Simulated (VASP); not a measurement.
# Sr2Rh (Fm-3m) in VASP: a series of runs

Runs on Sr2Rh. Level: PBEsol. Tasks: relaxation of cell and atoms.

Everything below comes from runs of VASP 6.6.1. Logs are shortened: lines on timing, memory, paths and dates and some standing lists are left out, and cuts for length are marked.

## 1. The cell of the first run

It takes space group Fm-3m (No. 225, cubic). Conventional cell: a = 6.147 Å, b = 6.147 Å, c = 6.147 Å, α = 90.00°, β = 90.00°, γ = 90.00°. Within 3.5 Å of Sr (site symmetry -43m) lie 4 Rh at 2.66 Å and 6 Sr at 3.07 Å. Rh (site symmetry m-3m) has 8 Sr at 2.66 Å within 3.5 Å.

## 2. Relaxation of cell and atoms, PBEsol, target pressure 60 GPa, at which the enthalpy is minimised

The input, INCAR:

```
PREC = Accurate ; ENCUT = 600
EDIFF = 1E-6 ; ISMEAR = 0
SIGMA = 0.1 ; LREAL = F
LASPH = T ; NELM = 80
ALGO = Fast ; ISIF = 3
LWAVE = F ; LCHARG = F
GGA = PS ; IBRION = 2
NSW = 70 ; EDIFFG = -0.008
PSTRESS = 600.0
```

The input, KPOINTS:

```
Automatic mesh
0
Gamma
  12 12 12
```

The input, POSCAR:

```
Sr2Rh
1.0
    0.0000000000      3.0737399074      3.0737399074
    3.0737399074      0.0000000000      3.0737399074
    3.0737399074      3.0737399074      0.0000000000
Sr Rh
2 1
Direct
    0.7500000000      0.7500000000      0.7500000000
    0.2500000000      0.2500000000      0.2500000000
    0.0000000000      0.0000000000      0.0000000000
```

Potentials or basis: VASP PAW PBE potentials, release 64 (Sr_sv, Rh_pv).

On the command line:

```console
$ cat potpaw_PBE.64/Sr_sv/POTCAR potpaw_PBE.64/Rh_pv/POTCAR > POTCAR
$ mpirun -np 1 vasp_std > vasp.out
```

OUTCAR:

```text
PREC = Accurate
   ENCUT = 600
   EDIFF = 1E-6
   ISMEAR = 0
   LREAL = F
   LASPH = T
   NELM = 80
   ISIF = 3
   GGA = PS
   IBRION = 2
   NSW = 70
   EDIFFG = -0.008
   PSTRESS = 600.0

 ion  position               nearest neighbor table
   1  0.750  0.750  0.750-   3 2.66   3 2.66   3 2.66   3 2.66   2 3.07   2 3.07   2 3.07   2 3.07
                             2 3.07   2 3.07
   2  0.250  0.250  0.250-   3 2.66   3 2.66   3 2.66   3 2.66   1 3.07   1 3.07   1 3.07   1 3.07
                             1 3.07   1 3.07
   3  0.000  0.000  0.000-   1 2.66   1 2.66   1 2.66   2 2.66   2 2.66   2 2.66   2 2.66   1 2.66

  LATTYP: Found a face centered cubic cell.
 ALAT       =     6.1474798148

  Lattice vectors:

 A1 = (   0.0000000000,   3.0737399074,   3.0737399074)
 A2 = (   3.0737399074,   0.0000000000,   3.0737399074)
 A3 = (   3.0737399074,   3.0737399074,   0.0000000000)

Analysis of symmetry for initial positions (statically):
=====================================================================
 Subroutine PRICEL returns:
 Original cell was already a primitive cell.

 Routine SETGRP: Setting up the symmetry group for a
 face centered cubic supercell.

 Subroutine GETGRP returns: Found 48 space group operations
 (whereof 48 operations were pure point group operations)
 out of a pool of 48 trial point group operations.

The static configuration has the point symmetry O_h .

Analysis of symmetry for dynamics (positions and initial velocities):
=====================================================================
 Subroutine PRICEL returns:
 Original cell was already a primitive cell.

 Routine SETGRP: Setting up the symmetry group for a
 face centered cubic supercell.

 Subroutine GETGRP returns: Found 48 space group operations
 (whereof 48 operations were pure point group operations)
 out of a pool of 48 trial point group operations.

The dynamic configuration has the point symmetry O_h .

 Subroutine INISYM returns: Found 48 space group operations
 (whereof 48 operations are pure point group operations),
 and found     1 'primitive' translations

----------------------------------------------------------------------------------------

                                     Primitive cell

  volume of cell :      58.0806

  direct lattice vectors                    reciprocal lattice vectors
     0.000000000  3.073739907  3.073739907    -0.162668285  0.162668285  0.162668285
     3.073739907  0.000000000  3.073739907     0.162668285 -0.162668285  0.162668285
     3.073739907  3.073739907  0.000000000     0.162668285  0.162668285 -0.162668285

  length of vectors
     4.346924664  4.346924664  4.346924664     0.281749735  0.281749735  0.281749735

  position of ions in fractional coordinates (direct lattice)
     0.750000000  0.750000000  0.750000000
     0.250000000  0.250000000  0.250000000
     0.000000000  0.000000000  0.000000000

  ion indices of the primitive-cell ions
   primitive index   ion index
                 1           1
                 2           2
                 3           3

----------------------------------------------------------------------------------------

 KPOINTS: Automatic mesh

Automatic generation of k-mesh.
 Grid dimensions read from file:
 generate k-points for:   12   12   12

 Generating k-lattice:

  Cartesian coordinates                     Fractional coordinates (reciprocal lattice)
    -0.013555690  0.013555690  0.013555690     0.083333333  0.000000000  0.000000000
     0.013555690 -0.013555690  0.013555690     0.000000000  0.083333333  0.000000000
     0.013555690  0.013555690 -0.013555690     0.000000000  0.000000000  0.083333333

  Length of vectors
     0.023479145  0.023479145  0.023479145

  Shift w.r.t. Gamma in fractional coordinates (k-lattice)
     0.000000000  0.000000000  0.000000000

 Subroutine IBZKPT returns following result:
 ===========================================

 Found     72 irreducible k-points:

 Following reciprocal coordinates:
            Coordinates               Weight
  0.000000  0.000000  0.000000      1.000000
  0.083333  0.000000  0.000000      8.000000
  0.166667  0.000000  0.000000      8.000000
  0.250000  0.000000  0.000000      8.000000
  0.333333  0.000000  0.000000      8.000000
  0.416667  0.000000  0.000000      8.000000
[... 16 lines left out ...]
  0.500000  0.166667  0.000000     24.000000
 -0.416667  0.166667  0.000000     24.000000
 [... further k-points ...]
   k-points           NKPTS =     72   k-points in BZ     NKDIM =     72   number of bands    NBANDS=     21
   number of dos      NEDOS =    301   number of ions     NIONS =      3
   total plane-waves  NPLWV =  46656
   dimension x,y,z NGX =    36 NGY =   36 NGZ =   36
   dimension x,y,z NGXF=    72 NGYF=   72 NGZF=   72
   ions per type =               2   1
   NGX,Y,Z   is equivalent  to a cutoff of  13.77, 13.77, 13.77 a.u.
   NGXF,Y,Z  is equivalent  to a cutoff of  27.54, 27.54, 27.54 a.u.
 SYSTEM =  unknown system
   PREC   = accura    normal or accurate (medium, high low for compatibility)
   ISTART =      0    job   : 0-new  1-cont  2-samecut
   ICHARG =      2    charge: 1-file 2-atom 10-const
   ISPIN  =      1    spin polarized calculation?
   LNONCOLLINEAR =      F non collinear calculations
   LSORBIT =      F    spin-orbit coupling
   LASPH  =      T    aspherical Exc in radial PAW
   ENCUT  =  600.0 eV  44.10 Ry    6.64 a.u.   8.68  8.68  8.68*2*pi/ulx,y,z
   NELM   =     80;   NELMIN=  2; NELMDL= -5     # of ELM steps
   EDIFF  = 0.1E-05   stopping-criterion for ELM
   LREAL  =      F    real-space projection
   EDIFFG = -.8E-02   stopping-criterion for IOM
   NSW    =     70    number of steps for IOM
   IBRION =      2    ionic relax: 0-MD 1-quasi-New 2-CG
   NFREE  =      1    steps in history (QN), initial steepest desc. (CG)
   ISIF   =      3    stress and relaxation
   ISYM   =      2    0-nonsym 1-usesym 2-fastsym
   POTIM  = 0.5000    time-step for ionic-motion
   TEBEG  =    0.0;   TEEND  =   0.0 temperature during run
   PSTRESS=  600.0 pullay stress
   NELECT =      35.0000    total number of electrons
   NUPDOWN=      -1.0000    fix difference up-down
   EMIN   =  10.00;   EMAX   =-10.00  energy-range for DOS
   EFERMI =   0.00;   METHOD = LEGACY
   ISMEAR =     0;   SIGMA  =   0.10  broadening in eV -4-tet -1-fermi 0-gaus
   EFERMI_NEDOS =   21; number of points for ismear=-14 and -15
   IALGO  =     68    algorithm
   IMIX   =      4    mixing-type and parameters
     AMIX     =   0.40;   BMIX     =  1.00
     AMIX_MAG =   1.60;   BMIX_MAG =  1.00
  volume/ion in A,a.u.               =      19.36       130.65
  Fermi-wavevector in a.u.,A,eV,Ry     =   1.382782  2.613079 26.015512  1.912086
  Thomas-Fermi vector in A             =   2.507441
   LORBIT       =      0    0 simple, 1 ext, 2 COOP (PROOUT), +10 PAW based schemes
   GGA     = PS    functional components
   LHFCALC =     F    Hartree Fock is set to
   AEXX    =    0.0000 exact exchange contribution
   IVDW    =     0    specifies the selected vdW correction
   LEPSILON=     F    determine dielectric tensor
   LRPA    =     F    only Hartree local field effects (RPA)
 conjugate gradient relaxation of ions
 non-spin polarized calculation
 RMM-DIIS sequential band-by-band and
 Gauss-broadening in eV      SIGMA  =   0.10
  energy-cutoff  :      600.00
  volume of cell :       58.08
 maximum number of plane-waves:      1964
   NGX = 17   NGY = 17   NGZ = 17

--------------------------------------- Ionic step        1  -------------------------------------------

 number of electron      35.0000000 magnetization

 Free energy of the ion-electron system (eV)
  ---------------------------------------------------
  ext. energy  EPLUGINS =         0.00000000
  ---------------------------------------------------
  free energy    TOTEN  =        -8.74141938 eV

  energy without entropy =       -8.72915546  energy(sigma->0) =       -8.73528742

------------------------ aborting loop because EDIFF is reached ----------------------------------------

  FORCE on cell =-STRESS in cart. coord.  units (eV):
  Direction    XX          YY          ZZ          XY          YZ          ZX
  --------------------------------------------------------------------------------------
  -------------------------------------------------------------------------------------
  Total       16.0616066     16.0616066     16.0616066     -0.0000000      0.0000000     -0.0000000
  in kB      443.0657948    443.0657948    443.0657948     -0.0000000      0.0000000     -0.0000000
  external PRESSURE =    -156.9342052 kB  Pullay stress =     600.0000000 kB

 VOLUME and BASIS-vectors are now :
 -----------------------------------------------------------------------------
  energy-cutoff  :      600.00
  volume of cell :       58.08
      direct lattice vectors                 reciprocal lattice vectors
     0.000000000  3.073739907  3.073739907    -0.162668285  0.162668285  0.162668285
     3.073739907  0.000000000  3.073739907     0.162668285 -0.162668285  0.162668285
     3.073739907  3.073739907  0.000000000     0.162668285  0.162668285 -0.162668285
[... 204 lines left out ...]
  FREE ENERGIE OF THE ION-ELECTRON SYSTEM (eV)
  ---------------------------------------------------
  free  energy   TOTEN  =        -7.4618265485 eV

  energy  without entropy=       -7.4501410156  energy(sigma->0) =       -7.45598378

  enthalpy is  TOTEN    =        12.8006985975 eV   P V=       20.2625251460

--------------------------------------- Ionic step        7  -------------------------------------------

 number of electron      35.0000000 magnetization

 Free energy of the ion-electron system (eV)
  ---------------------------------------------------
  ext. energy  EPLUGINS =         0.00000000
  ---------------------------------------------------
  free energy    TOTEN  =        -7.43262263 eV

  energy without entropy =       -7.42091507  energy(sigma->0) =       -7.42676885

 E-fermi :   7.4447     XC(G=0): -11.8851

 val. band max:        7.4365022208   @ k =   0.5000   0.1667   0.0833
 cond. band min:       7.4494223810   @ k =   0.5000   0.1667   0.0000
 fundamental gap:      0.0129201602
 Fermi energy:         7.4446520012

 k-point     1 :       0.0000    0.0000    0.0000
  band No.  band energies     occupation
      1     -38.7136      2.00000
      2     -38.7136      2.00000
      3     -38.7136      2.00000
      4     -27.7400      2.00000
      5     -26.7996      2.00000
      6     -10.5575      2.00000
[... 13 lines left out ...]
     20       6.9392      2.00000
     21      10.8490      0.00000
[... 529 lines left out ...]
 k-point    24 :      -0.4167    0.1667    0.0000
  band No.  band energies     occupation
      1     -38.7283      2.00000
      2     -38.7185      2.00000
      3     -38.7156      2.00000
      4     -27.2814      2.00000
      5     -27.2129      2.00000
      6     -10.6303      2.00000
[... 13 lines left out ...]
     20      10.2837      0.00000
     21      10.8993      0.00000

 [... further k-points ...]

------------------------ aborting loop because EDIFF is reached ----------------------------------------

  FORCE on cell =-STRESS in cart. coord.  units (eV):
  Direction    XX          YY          ZZ          XY          YZ          ZX
  --------------------------------------------------------------------------------------
  -------------------------------------------------------------------------------------
  Total       20.2322142     20.2322142     20.2322142      0.0000000      0.0000000     -0.0000000
  in kB      599.9696846    599.9696846    599.9696846      0.0000000      0.0000000     -0.0000000
  external PRESSURE =      -0.0303154 kB  Pullay stress =     600.0000000 kB

 VOLUME and BASIS-vectors are now :
 -----------------------------------------------------------------------------
  energy-cutoff  :      600.00
  volume of cell :       54.03
      direct lattice vectors                 reciprocal lattice vectors
    -0.000000000  3.000531781  3.000531781    -0.166637129  0.166637129  0.166637129
     3.000531781  0.000000000  3.000531781     0.166637129 -0.166637129  0.166637129
     3.000531781  3.000531781 -0.000000000     0.166637129  0.166637129 -0.166637129

 POSITION                                       TOTAL-FORCE (eV/Angst)
 -----------------------------------------------------------------------------------
      4.50080      4.50080      4.50080        -0.000000      0.000000      0.000000
      1.50027      1.50027      1.50027         0.000000      0.000000     -0.000000
      0.00000      0.00000      0.00000        -0.000000     -0.000000     -0.000000
 -----------------------------------------------------------------------------------
    total drift:                                0.000000      0.000000      0.000000

  FREE ENERGIE OF THE ION-ELECTRON SYSTEM (eV)
  ---------------------------------------------------
  free  energy   TOTEN  =        -7.4326226274 eV

  energy  without entropy=       -7.4209150700  energy(sigma->0) =       -7.42676885

  enthalpy is  TOTEN    =        12.8006138208 eV   P V=       20.2332364482

 reached required accuracy - stopping structural energy minimisation
```

Wall time 13 min (1 thread of Intel Xeon Platinum 8488C (Sapphire Rapids), shared host); peak memory 0.3 GiB.

Results:

| Item | Value |
| --- | --- |
| Free energy | -7.4326 eV |
| Relaxed volume | 18.01 Å³/atom |
| Relaxed cell | a = 4.243 Å, b = 4.243 Å, c = 4.243 Å, α = 60.00°, β = 60.00°, γ = 60.00° |
| Space group after relaxing (to 0.1 Å) | Fm-3m (No. 225) |
| Energy change on relaxing (the run minimises the enthalpy) | +436.3 meV/atom |
| Ionic steps | 7 |
| Pressure after relaxing | 60.0 GPa |
| Band gap on the k mesh | zero (an odd number of electrons rules out a gap without spin polarisation) |

Step by step:
```tsv
step	energy change (eV)	largest force (eV/Å)	pressure (GPa)	volume (Å³)
1	0.0000	0.0000	44.31	58.08
2	7.2575	0.0000	131.15	43.55
3	1.1726	0.0000	58.37	54.40
4	1.2922	0.0000	59.81	54.07
5	1.3215	0.0000	60.15	53.99
6	1.2796	0.0000	59.66	54.11
7	1.3088	0.0000	60.00	54.03
```

Final structure:
```
CELL_PARAMETERS angstrom
0.00000 3.00053 3.00053
3.00053 0.00000 3.00053
3.00053 3.00053 0.00000
ATOMIC_POSITIONS crystal
Sr 0.75000 0.75000 0.75000
Sr 0.25000 0.25000 0.25000
Rh 0.00000 0.00000 0.00000
```

Caveat: the cell is relaxed towards a set pressure, so the run minimises the enthalpy, not the energy; the PAW data sets were made with another functional, which shifts forces and pressure a little.

## 3. Relaxation of cell and atoms, PBEsol, target pressure 3 GPa, at which the enthalpy is minimised

This run uses another cell than the first one, of 30.15 Å³/atom.

The input, INCAR:

```
SYSTEM = Sr2Rh
ALGO = Fast
EDIFF = 1E-6
EDIFFG = -0.008
ENCUT = 600
GGA = PS
IBRION = 2
ISIF = 3
ISMEAR = 0
LASPH = .TRUE.
LCHARG = .FALSE.
LREAL = .FALSE.
LWAVE = .FALSE.
NELM = 60
NSW = 70
PREC = Accurate
PSTRESS = 30.0
SIGMA = 0.1
```

The input, KPOINTS:

```
k-points
0
G
  10 10 10
  0 0 0
```

The input, POSCAR:

```
Sr2Rh
1.0
    0.0000000000      3.5628566794      3.5628566794
    3.5628566794      0.0000000000      3.5628566794
    3.5628566794      3.5628566794      0.0000000000
Sr Rh
2 1
Direct
    0.7500000000      0.7500000000      0.7500000000
    0.2500000000      0.2500000000      0.2500000000
    0.0000000000      0.0000000000      0.0000000000
```

Potentials or basis: VASP PAW PBE potentials, release 64 (Sr_sv, Rh_pv).

On the command line:

```console
$ cat potpaw_PBE.64/Sr_sv/POTCAR potpaw_PBE.64/Rh_pv/POTCAR > POTCAR
$ mpirun -np 1 vasp_std > vasp.out
```

It took 6.2 min on 1 thread of Intel Xeon Platinum 8488C (Sapphire Rapids), shared host; peak memory 0.32 GiB.

Results (log left out):

| Quantity | Value |
| --- | --- |
| Free energy | -11.9188 eV |
| Relaxed volume | 28.95 Å³/atom |
| Relaxed cell | a = 4.971 Å, b = 4.971 Å, c = 4.971 Å, α = 60.00°, β = 60.00°, γ = 60.00° |
| Space group after relaxing (to 0.1 Å) | Fm-3m (No. 225) |
| Energy change on relaxing (the run minimises the enthalpy) | +15.8 meV/atom |
| Ionic steps | 3 |
| Pressure after relaxing | 3.0 GPa |
| Band gap on the k mesh | zero (an odd number of electrons rules out a gap without spin polarisation) |

Step by step:
| step | energy change (eV) | largest force (eV/Å) | pressure (GPa) | volume (Å³) |
| --- | --- | --- | --- | --- |
| 1 | 0.0000 | 0.0000 | 1.25 | 90.45 |
| 2 | 0.0597 | 0.0000 | 3.34 | 86.22 |
| 3 | 0.0473 | 0.0000 | 3.04 | 86.84 |

Final structure:
```xyz
3
Lattice="0.0000 3.5147 3.5147 3.5147 0.0000 3.5147 3.5147 3.5147 0.0000" Properties=species:S:1:pos:R:3 pbc="T T T"
Sr    5.2721    5.2721    5.2721
Sr    1.7574    1.7574    1.7574
Rh    0.0000    0.0000    0.0000
```

Levels at points of the mesh, in eV from the Fermi level:
```tsv
k point	band 14	band 15	band 16	band 17	band 18	band 19	band 20	band 21
(0.00, 0.00, 0.00)	-1.84	-1.17	-1.17	-1.17	0.54	0.54	0.54	2.85
(0.50, 0.00, 0.00)	-1.54	-1.38	-1.34	-1.34	-0.77	1.96	1.96	3.70
(0.50, 0.50, 0.00)	-1.38	-1.38	-1.18	-0.94	-0.87	1.75	2.08	3.20
```

Caveat: the cell is relaxed towards a set pressure, so the run minimises the enthalpy, not the energy; the PAW data sets were made with another functional, which shifts forces and pressure a little.

The gap in the log of VASP goes by the Fermi energy; the results here count the filled bands.